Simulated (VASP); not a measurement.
# Co2Pd (P-3m1) in VASP: further runs

The runs below take Co2Pd through single point, with PBEsol, LDA.

All numbers are computed with VASP 6.6.1; they aren't measurements. Logs are shortened: lines on timing, memory, paths and dates and some standing lists are left out, and cuts for length are marked.

### Step 1. The cell of the first run

Symmetry: P-3m1, No. 164, trigonal system. Conventional cell: a = 2.602 Å, b = 2.602 Å, c = 6.234 Å, α = 90.00°, β = 90.00°, γ = 120.00°. Pd (site symmetry -3m) has 6 Pd at 2.60 Å and 6 Co at 2.65 Å within 3.4 Å. Within 3.2 Å of Co (site symmetry 3m) lie 9 Co at 2.40 to 2.60 Å and 3 Pd at 2.65 Å.

### Step 2. Single point, PBEsol, collinear spin, ferromagnetic start (volume scaled by 0.96)

The input, INCAR:

```
  ALGO = Normal
  EDIFF = 1E-6
  ENCUT = 520
  GGA = PS
  ISIF = 2
  ISMEAR = -1
  ISPIN = 2
  LASPH = True
  LCHARG = False
  LMAXMIX = 4
  LORBIT = 11
  LREAL = False
  LWAVE = False
  MAGMOM = 0 2 2
  NBANDS = 25
  NELM = 150
  PREC = Accurate
  SIGMA = 0.05
```

The input, KPOINTS:

```
k-points
0
Gamma
  12 12 4
```

The input, POSCAR:

```
Co2Pd
1.0
    2.6022784451      0.0000000000      0.0000000000
   -1.3011392226      2.2536392412      0.0000000000
    0.0000000000      0.0000000000      6.2339369899
Pd Co
1 2
Direct
    0.0000000000      0.0000000000      0.0000000000
    0.6666666667      0.3333333333      0.3497780000
    0.3333333333      0.6666666667      0.6502220000
```

Potentials or basis: VASP PAW PBE potentials, release 64 (Pd, Co).

The run is started by

```sh
$ cat potpaw_PBE.64/Pd/POTCAR potpaw_PBE.64/Co/POTCAR > POTCAR
$ mpirun -np 1 vasp_std > vasp.out
```

OUTCAR:

```text
EDIFF = 1E-6
   ENCUT = 520
   GGA = PS
   ISIF = 2
   ISMEAR = -1
   ISPIN = 2
   LASPH = True
   LORBIT = 11
   LREAL = False
   NELM = 150
   PREC = Accurate

 ion  position               nearest neighbor table
   1  0.000  0.000  0.000-   2 2.65   3 2.65   2 2.65   3 2.65   2 2.65   3 2.65
   2  0.667  0.333  0.350-   3 2.40   3 2.40   3 2.40   1 2.65   1 2.65   1 2.65
   3  0.333  0.667  0.650-   2 2.40   2 2.40   2 2.40   1 2.65   1 2.65   1 2.65

  LATTYP: Found a hexagonal cell.
 ALAT       =     2.6022784451
 C/A-ratio  =     2.3955687761

  Lattice vectors:

 A1 = (   2.6022784451,   0.0000000000,   0.0000000000)
 A2 = (  -1.3011392226,   2.2536392412,   0.0000000000)
 A3 = (   0.0000000000,   0.0000000000,   6.2339369899)

Analysis of symmetry for initial positions (statically):
=====================================================================
 Subroutine PRICEL returns:
 Original cell was already a primitive cell.

 Routine SETGRP: Setting up the symmetry group for a
 hexagonal supercell.

 Subroutine GETGRP returns: Found 12 space group operations
 (whereof 12 operations were pure point group operations)
 out of a pool of 24 trial point group operations.

The static configuration has the point symmetry D_3d.

Analysis of symmetry for dynamics (positions and initial velocities):
=====================================================================
 Subroutine PRICEL returns:
 Original cell was already a primitive cell.

 Routine SETGRP: Setting up the symmetry group for a
 hexagonal supercell.

 Subroutine GETGRP returns: Found 12 space group operations
 (whereof 12 operations were pure point group operations)
 out of a pool of 24 trial point group operations.

The dynamic configuration has the point symmetry D_3d.

Analysis of structural, dynamic, and magnetic symmetry:
=====================================================================
 Subroutine PRICEL returns:
 Original cell was already a primitive cell.

 Routine SETGRP: Setting up the symmetry group for a
 hexagonal supercell.

 Subroutine GETGRP returns: Found 12 space group operations
 (whereof 12 operations were pure point group operations)
 out of a pool of 24 trial point group operations.

The overall configuration has the point symmetry D_3d.

 Subroutine INISYM returns: Found 12 space group operations
 (whereof 12 operations are pure point group operations),
 and found     1 'primitive' translations

----------------------------------------------------------------------------------------

                                     Primitive cell

  volume of cell :      36.5595

  direct lattice vectors                    reciprocal lattice vectors
     2.602278445  0.000000000  0.000000000     0.384278632  0.221863371  0.000000000
    -1.301139223  2.253639241  0.000000000     0.000000000  0.443726743  0.000000000
     0.000000000  0.000000000  6.233936990     0.000000000  0.000000000  0.160412273

  length of vectors
     2.602278445  2.602278445  6.233936990     0.443726743  0.443726743  0.160412273

  position of ions in fractional coordinates (direct lattice)
     0.000000000  0.000000000  0.000000000
     0.666666667  0.333333333  0.349778000
     0.333333333  0.666666667  0.650222000

  ion indices of the primitive-cell ions
   primitive index   ion index
                 1           1
                 2           2
                 3           3

----------------------------------------------------------------------------------------

 KPOINTS: k-points

Automatic generation of k-mesh.
 Grid dimensions read from file:
 generate k-points for:   12   12    4

 Generating k-lattice:

  Cartesian coordinates                     Fractional coordinates (reciprocal lattice)
     0.032023219  0.018488614  0.000000000     0.083333333  0.000000000  0.000000000
     0.000000000  0.036977229  0.000000000     0.000000000  0.083333333  0.000000000
     0.000000000  0.000000000  0.040103068     0.000000000  0.000000000  0.250000000

  Length of vectors
     0.036977229  0.036977229  0.040103068

  Shift w.r.t. Gamma in fractional coordinates (k-lattice)
     0.000000000  0.000000000  0.000000000

 Subroutine IBZKPT returns following result:
 ===========================================

 Found     69 irreducible k-points:

 Following reciprocal coordinates:
            Coordinates               Weight
  0.000000  0.000000  0.000000      1.000000
  0.083333  0.000000  0.000000      6.000000
  0.166667  0.000000  0.000000      6.000000
  0.250000  0.000000  0.000000      6.000000
  0.333333  0.000000  0.000000      6.000000
  0.416667  0.000000  0.000000      6.000000
[... 16 lines left out ...]
  0.166667  0.000000  0.250000      6.000000
  0.000000  0.166667  0.250000      6.000000
 [... further k-points ...]
   k-points           NKPTS =     69   k-points in BZ     NKDIM =     69   number of bands    NBANDS=     25
   number of dos      NEDOS =    301   number of ions     NIONS =      3
   total plane-waves  NPLWV =  19200
   dimension x,y,z NGX =    20 NGY =   20 NGZ =   48
   dimension x,y,z NGXF=    40 NGYF=   40 NGZF=   96
   ions per type =               1   2
   NGX,Y,Z   is equivalent  to a cutoff of  12.78, 12.78, 12.80 a.u.
   NGXF,Y,Z  is equivalent  to a cutoff of  25.55, 25.55, 25.60 a.u.
 SYSTEM =  unknown system
   PREC   = accura    normal or accurate (medium, high low for compatibility)
   ISTART =      0    job   : 0-new  1-cont  2-samecut
   ICHARG =      2    charge: 1-file 2-atom 10-const
   ISPIN  =      2    spin polarized calculation?
   LNONCOLLINEAR =      F non collinear calculations
   LSORBIT =      F    spin-orbit coupling
   LASPH  =      T    aspherical Exc in radial PAW
   ENCUT  =  520.0 eV  38.22 Ry    6.18 a.u.   4.84  4.84 11.59*2*pi/ulx,y,z
   NELM   =    150;   NELMIN=  2; NELMDL= -5     # of ELM steps
   EDIFF  = 0.1E-05   stopping-criterion for ELM
   LREAL  =      F    real-space projection
[... 7 lines left out ...]
   TEBEG  =    0.0;   TEEND  =   0.0 temperature during run
   PSTRESS=    0.0 pullay stress
   NELECT =      28.0000    total number of electrons
   NUPDOWN=      -1.0000    fix difference up-down
   EMIN   =  10.00;   EMAX   =-10.00  energy-range for DOS
   EFERMI =   0.00;   METHOD = LEGACY
   ISMEAR =    -1;   SIGMA  =   0.05  broadening in eV -4-tet -1-fermi 0-gaus
   EFERMI_NEDOS =   21; number of points for ismear=-14 and -15
   IALGO  =     38    algorithm
   IMIX   =      4    mixing-type and parameters
     AMIX     =   0.40;   BMIX     =  1.00
     AMIX_MAG =   1.60;   BMIX_MAG =  1.00
  volume/ion in A,a.u.               =      12.19        82.24
  Fermi-wavevector in a.u.,A,eV,Ry     =   1.497824  2.830476 30.524335  2.243475
  Thomas-Fermi vector in A             =   2.609662
   LORBIT       =     11    0 simple, 1 ext, 2 COOP (PROOUT), +10 PAW based schemes
   GGA     = PS    functional components
   LHFCALC =     F    Hartree Fock is set to
   AEXX    =    0.0000 exact exchange contribution
   IVDW    =     0    specifies the selected vdW correction
   LEPSILON=     F    determine dielectric tensor
   LRPA    =     F    only Hartree local field effects (RPA)
 spin polarized calculation
  energy-cutoff  :      520.00
  volume of cell :       36.56
 maximum number of plane-waves:      1005
   NGX =  9   NGY =  9   NGZ = 23

 number of electron      28.0000000 magnetization       3.7030482

 Free energy of the ion-electron system (eV)
  ---------------------------------------------------
  ext. energy  EPLUGINS =         0.00000000
  ---------------------------------------------------
  free energy    TOTEN  =       -21.19050176 eV

  energy without entropy =      -21.17055447  energy(sigma->0) =      -21.18052812

 E-fermi :  10.1499     XC(G=0): -13.4772

 val. band max:       10.1284889163   @ k =   0.2500   0.0833   0.2500
 cond. band min:      10.1534825276   @ k =   0.1667   0.0833   0.2500
 fundamental gap:      0.0249936113
 Fermi energy:        10.1498662610

 spin component 1

 k-point     1 :       0.0000    0.0000    0.0000
  band No.  band energies     occupation
      1       1.5684      1.00000
      2       3.8860      1.00000
      3       4.8614      1.00000
      4       6.6599      1.00000
      5       6.6599      1.00000
      6       7.0240      1.00000
[... 17 lines left out ...]
     24      33.0343      0.00000
     25      33.0397      0.00000

 k-point     2 :       0.0833    0.0000    0.0000
  band No.  band energies     occupation
      1       1.7999      1.00000
      2       4.1066      1.00000
      3       5.0009      1.00000
      4       6.5317      1.00000
      5       6.8267      1.00000
      6       6.9652      1.00000
[... 608 lines left out ...]
 k-point    24 :       0.0000    0.1667    0.2500
  band No.  band energies     occupation
      1       2.7090      1.00000
      2       4.3395      1.00000
      3       5.0378      1.00000
      4       6.2250      1.00000
      5       6.5273      1.00000
      6       6.6274      1.00000
[... 17 lines left out ...]
     24      29.6687      0.00000
     25      30.2434      0.00000

 [... further k-points ...]

 spin component 2

 k-point     1 :       0.0000    0.0000    0.0000
  band No.  band energies     occupation
      1       1.6387      1.00000
      2       4.0200      1.00000
      3       5.3616      1.00000
      4       6.8571      1.00000
      5       6.8571      1.00000
      6       7.3441      1.00000
[... 17 lines left out ...]
     24      33.3618      0.00000
     25      33.3674      0.00000

 k-point     2 :       0.0833    0.0000    0.0000
  band No.  band energies     occupation
      1       1.8715      1.00000
      2       4.2457      1.00000
      3       5.4806      1.00000
      4       6.7187      1.00000
      5       7.0396      1.00000
      6       7.3274      1.00000
[... 608 lines left out ...]
 k-point    24 :       0.0000    0.1667    0.2500
  band No.  band energies     occupation
      1       2.7890      1.00000
      2       4.4463      1.00000
      3       5.3823      1.00000
      4       6.4555      1.00000
      5       7.2199      1.00000
      6       7.5672      1.00000
[... 17 lines left out ...]
     24      29.8387      0.00000
     25      30.4394      0.00000

 [... further k-points ...]
[... 5 lines left out ...]
  --------------------------------------------------------------------------------------
  -------------------------------------------------------------------------------------
  Total       -0.8431744     -0.8431744     -0.6518479      0.0000000     -0.0000000      0.0000000
  in kB      -36.9511055    -36.9511055    -28.5664526      0.0000000     -0.0000000      0.0000000
  external PRESSURE =     -34.1562212 kB  Pullay stress =       0.0000000 kB

 VOLUME and BASIS-vectors are now :
 -----------------------------------------------------------------------------
  energy-cutoff  :      520.00
  volume of cell :       36.56
      direct lattice vectors                 reciprocal lattice vectors
     2.602278445  0.000000000  0.000000000     0.384278632  0.221863371  0.000000000
    -1.301139223  2.253639241  0.000000000     0.000000000  0.443726743  0.000000000
     0.000000000  0.000000000  6.233936990     0.000000000  0.000000000  0.160412273

 POSITION                                       TOTAL-FORCE (eV/Angst)
 -----------------------------------------------------------------------------------
      0.00000      0.00000      0.00000        -0.000000      0.000000      0.000000
      1.30114      0.75121      2.18049        -0.000000      0.000000     -0.004246
     -0.00000      1.50243      4.05344         0.000000     -0.000000      0.004246
 -----------------------------------------------------------------------------------
    total drift:                                0.000000     -0.000000     -0.000000

  FREE ENERGIE OF THE ION-ELECTRON SYSTEM (eV)
  ---------------------------------------------------
  free  energy   TOTEN  =       -21.1905017634 eV

  energy  without entropy=      -21.1705544723  energy(sigma->0) =      -21.18052812

 total charge

# of ion       s       p       d       tot
------------------------------------------
    1        0.564   0.626   8.520   9.710
    2        0.462   0.466   7.227   8.155
    3        0.462   0.466   7.227   8.155
--------------------------------------------------
tot          1.488   1.559  22.973  26.020

 magnetization (x)

# of ion       s       p       d       tot
------------------------------------------
    1       -0.011  -0.030   0.234   0.193
    2       -0.010  -0.031   1.808   1.767
    3       -0.010  -0.031   1.808   1.767
--------------------------------------------------
tot         -0.031  -0.093   3.851   3.727
```

Wall time 99 s (1 thread of Intel Xeon 6975P-C, shared host); peak memory 0.23 GiB.

What came out:

- Free energy: -21.1905 eV
- Pressure: -3.4 GPa
- Largest force: 0.004 eV/Å
- Net moment: 3.70 μB per cell
- Site moments: Pd +0.19; Co +1.77 μB
- Valence electrons inside the program's atomic spheres: Pd 9.71; Co 8.15

Forces in eV/Å, atoms in the order of the input:
```
Pd   0.000  0.000  0.000
Co   0.000  0.000 -0.004
Co   0.000  0.000  0.004
```

Stress tensor (GPa, compression positive):
```
-3.70  0.00  0.00
 0.00 -3.70  0.00
 0.00  0.00 -2.86
```

Levels at points of the mesh, in eV from the Fermi level:
Spin up:
| k point | band 12 | band 13 | band 14 | band 15 | band 16 | band 17 | band 18 | band 19 | band 20 | band 21 |
| --- | --- | --- | --- | --- | --- | --- | --- | --- | --- | --- |
| (0.00, 0.00, 0.00) | -1.98 | -1.68 | -1.68 | -1.14 | -1.14 | -1.12 | -1.12 | 10.91 | 11.39 | 17.91 |
| (0.50, 0.00, 0.00) | -0.99 | -0.57 | -0.56 | 0.03 | 1.71 | 2.02 | 2.63 | 6.65 | 7.80 | 9.91 |
| (0.00, 0.00, 0.50) | -1.76 | -1.76 | -1.67 | -1.67 | -0.65 | -0.65 | 0.25 | 6.58 | 16.68 | 17.82 |
| (0.50, 0.00, 0.50) | -1.04 | -0.87 | -0.75 | -0.14 | 0.02 | 2.45 | 2.92 | 6.35 | 9.87 | 11.54 |
Spin down:
```tsv
k point	band 10	band 11	band 12	band 13	band 14	band 15
(0.00, 0.00, 0.00)	-0.95	-0.95	-0.57	-0.45	-0.45	0.26
(0.50, 0.00, 0.00)	-0.81	0.18	0.94	0.96	1.02	1.17
(0.00, 0.00, 0.50)	-0.95	-0.94	-0.74	-0.74	0.19	0.19
(0.50, 0.00, 0.50)	-0.42	0.05	0.20	0.63	0.82	0.94
```

Caveat: the PAW data sets were made with another functional, which shifts forces and pressure a little.

### Step 3. Single point, PBEsol, collinear spin, ferromagnetic start (volume scaled by 0.98)

The input, INCAR:

```
SYSTEM = Co2Pd
  PREC = Accurate
  ENCUT = 520
  EDIFF = 1E-7
  ISMEAR = -1
  SIGMA = 0.05
  LREAL = .False.
  LASPH = .True.
  NELM = 150
  ALGO = Fast
  ISIF = 2
  LWAVE = .False.
  LCHARG = .False.
  ISPIN = 2
  MAGMOM = 0 2 2
  LORBIT = 11
  LMAXMIX = 4
  GGA = PS
  NBANDS = 25
```

The input, KPOINTS:

```
Automatic mesh
0
Gamma
  12 12 4
  0 0 0
```

The input, POSCAR:

```
Co2Pd
1.0
    2.6202257601      0.0000000000      0.0000000000
   -1.3101128801      2.2691820720      0.0000000000
    0.0000000000      0.0000000000      6.2769310174
Pd Co
1 2
Direct
    0.0000000000      0.0000000000      0.0000000000
    0.6666666667      0.3333333333      0.3497780000
    0.3333333333      0.6666666667      0.6502220000
```

Potentials or basis: VASP PAW PBE potentials, release 64 (Pd, Co).

The run is started by

```sh
$ cat potpaw_PBE.64/Pd/POTCAR potpaw_PBE.64/Co/POTCAR > POTCAR
$ mpirun -np 1 vasp_std > vasp.out
```

It took 1.9 min on 1 thread of Intel Xeon 6975P-C, shared host; peak memory 0.24 GiB.

Results (log left out):

```
Free energy                                           : -21.1649 eV
Pressure                                              : -7.4 GPa
Largest force                                         : 0.028 eV/Å
Net moment                                            : 3.74 μB per cell
Site moments                                          : Pd +0.20; Co +1.79 μB
Valence electrons inside the program's atomic spheres : Pd 9.66; Co 8.12
```

Forces on the atoms (eV/Å):
```
Pd   0.000  0.000  0.000
Co   0.000  0.000  0.028
Co   0.000  0.000 -0.028
```

Stress tensor (GPa, compression positive):
```
-7.61  0.00  0.00
 0.00 -7.61  0.00
 0.00  0.00 -6.85
```

Levels at points of the mesh, in eV from the Fermi level:
Spin up:
| k point | band 12 | band 13 | band 14 | band 15 | band 16 | band 17 | band 18 | band 19 | band 20 | band 21 |
| --- | --- | --- | --- | --- | --- | --- | --- | --- | --- | --- |
| (0.00, 0.00, 0.00) | -1.97 | -1.69 | -1.69 | -1.17 | -1.17 | -1.11 | -1.11 | 10.74 | 11.18 | 17.89 |
| (0.50, 0.00, 0.00) | -1.02 | -0.60 | -0.59 | 0.01 | 1.66 | 1.97 | 2.61 | 6.50 | 7.63 | 9.71 |
| (0.00, 0.00, 0.50) | -1.77 | -1.77 | -1.65 | -1.65 | -0.67 | -0.67 | 0.27 | 6.41 | 16.53 | 17.79 |
| (0.50, 0.00, 0.50) | -1.07 | -0.90 | -0.78 | -0.11 | 0.01 | 2.39 | 2.84 | 6.18 | 9.73 | 11.36 |
Spin down:
| k point | band 9 | band 10 | band 11 | band 12 | band 13 | band 14 | band 15 | band 16 |
| --- | --- | --- | --- | --- | --- | --- | --- | --- |
| (0.00, 0.00, 0.00) | -1.46 | -0.91 | -0.91 | -0.54 | -0.44 | -0.44 | 0.27 | 0.27 |
| (0.50, 0.00, 0.00) | -0.86 | -0.77 | 0.17 | 0.92 | 0.94 | 1.00 | 1.15 | 2.49 |
| (0.00, 0.00, 0.50) | -0.91 | -0.91 | -0.89 | -0.71 | -0.71 | 0.20 | 0.20 | 0.36 |
| (0.50, 0.00, 0.50) | -0.54 | -0.40 | 0.08 | 0.19 | 0.63 | 0.81 | 0.93 | 1.06 |

Caveat: the PAW data sets were made with another functional, which shifts forces and pressure a little.

### Step 4. Single point, PBEsol, collinear spin, ferromagnetic start (volume scaled by 1.02)

The input, INCAR:

```
SYSTEM = Co2Pd
ALGO = Normal ; EDIFF = 1E-6
ENCUT = 520 ; GGA = PS
ISIF = 2 ; ISMEAR = -1
ISPIN = 2 ; LASPH = .True.
LCHARG = .False. ; LMAXMIX = 4
LORBIT = 11 ; LREAL = .False.
LWAVE = .False. ; MAGMOM = 0 2 2
NBANDS = 25 ; NELM = 150
PREC = Accurate ; SIGMA = 0.05
```

The input, KPOINTS:

```
k-points
0
Gamma
  12 12 4
  0 0 0
```

The input, POSCAR:

```
Co2Pd
1.0
    2.6554007730      0.0000000000      0.0000000000
   -1.3277003866      2.2996445267      0.0000000000
    0.0000000000      0.0000000000      6.3611951799
Pd Co
1 2
Direct
    0.0000000000      0.0000000000      0.0000000000
    0.6666666667      0.3333333333      0.3497780000
    0.3333333333      0.6666666667      0.6502220000
```

The run is started by

```sh
$ cat potpaw_PBE.64/Pd/POTCAR potpaw_PBE.64/Co/POTCAR > POTCAR
$ mpirun -np 1 vasp_std > vasp.out
```

Wall time 2 min (1 thread of Intel Xeon 6975P-C, shared host); peak memory 0.24 GiB.

The run converged. Its results:

```yaml
Free_energy: -21.0629 eV
Pressure: -13.9 GPa
Largest_force: 0.090 eV/Å
Net_moment: 3.81 μB per cell
Site_moments: Pd +0.21; Co +1.82 μB
Valence_electrons_inside_the_program's_atomic_spheres: Pd 9.57; Co 8.05
```

Forces on the atoms (eV/Å):
```
Pd   0.000  0.000  0.000
Co   0.000  0.000  0.090
Co   0.000  0.000 -0.090
```

Stress tensor (GPa, compression positive):
```
-14.12   0.00   0.00
  0.00 -14.12   0.00
  0.00   0.00 -13.55
```

Levels at points of the mesh, in eV from the Fermi level:
Spin up:
```tsv
k point	band 13	band 14	band 15	band 16	band 17	band 18	band 19	band 20
(0.00, 0.00, 0.00)	-1.70	-1.70	-1.21	-1.21	-1.08	-1.08	10.42	10.79
(0.50, 0.00, 0.00)	-0.66	-0.66	-0.01	1.56	1.88	2.58	6.23	7.31
(0.00, 0.00, 0.50)	-1.78	-1.62	-1.62	-0.71	-0.71	0.31	6.08	16.23
(0.50, 0.00, 0.50)	-0.97	-0.83	-0.06	-0.02	2.29	2.69	5.87	9.48
```
Spin down:
```csv
k point,band 9,band 10,band 11,band 12,band 13,band 14,band 15,band 16
"(0.00, 0.00, 0.00)",-1.35,-0.84,-0.84,-0.49,-0.41,-0.41,0.28,0.28
"(0.50, 0.00, 0.00)",-0.79,-0.70,0.16,0.89,0.91,0.96,1.10,2.40
"(0.00, 0.00, 0.50)",-0.85,-0.85,-0.81,-0.65,-0.65,0.21,0.21,0.39
"(0.50, 0.00, 0.50)",-0.48,-0.37,0.12,0.17,0.62,0.78,0.89,1.02
```

Caveat: the PAW data sets were made with another functional, which shifts forces and pressure a little.

(Continued in part 2 of 2.)
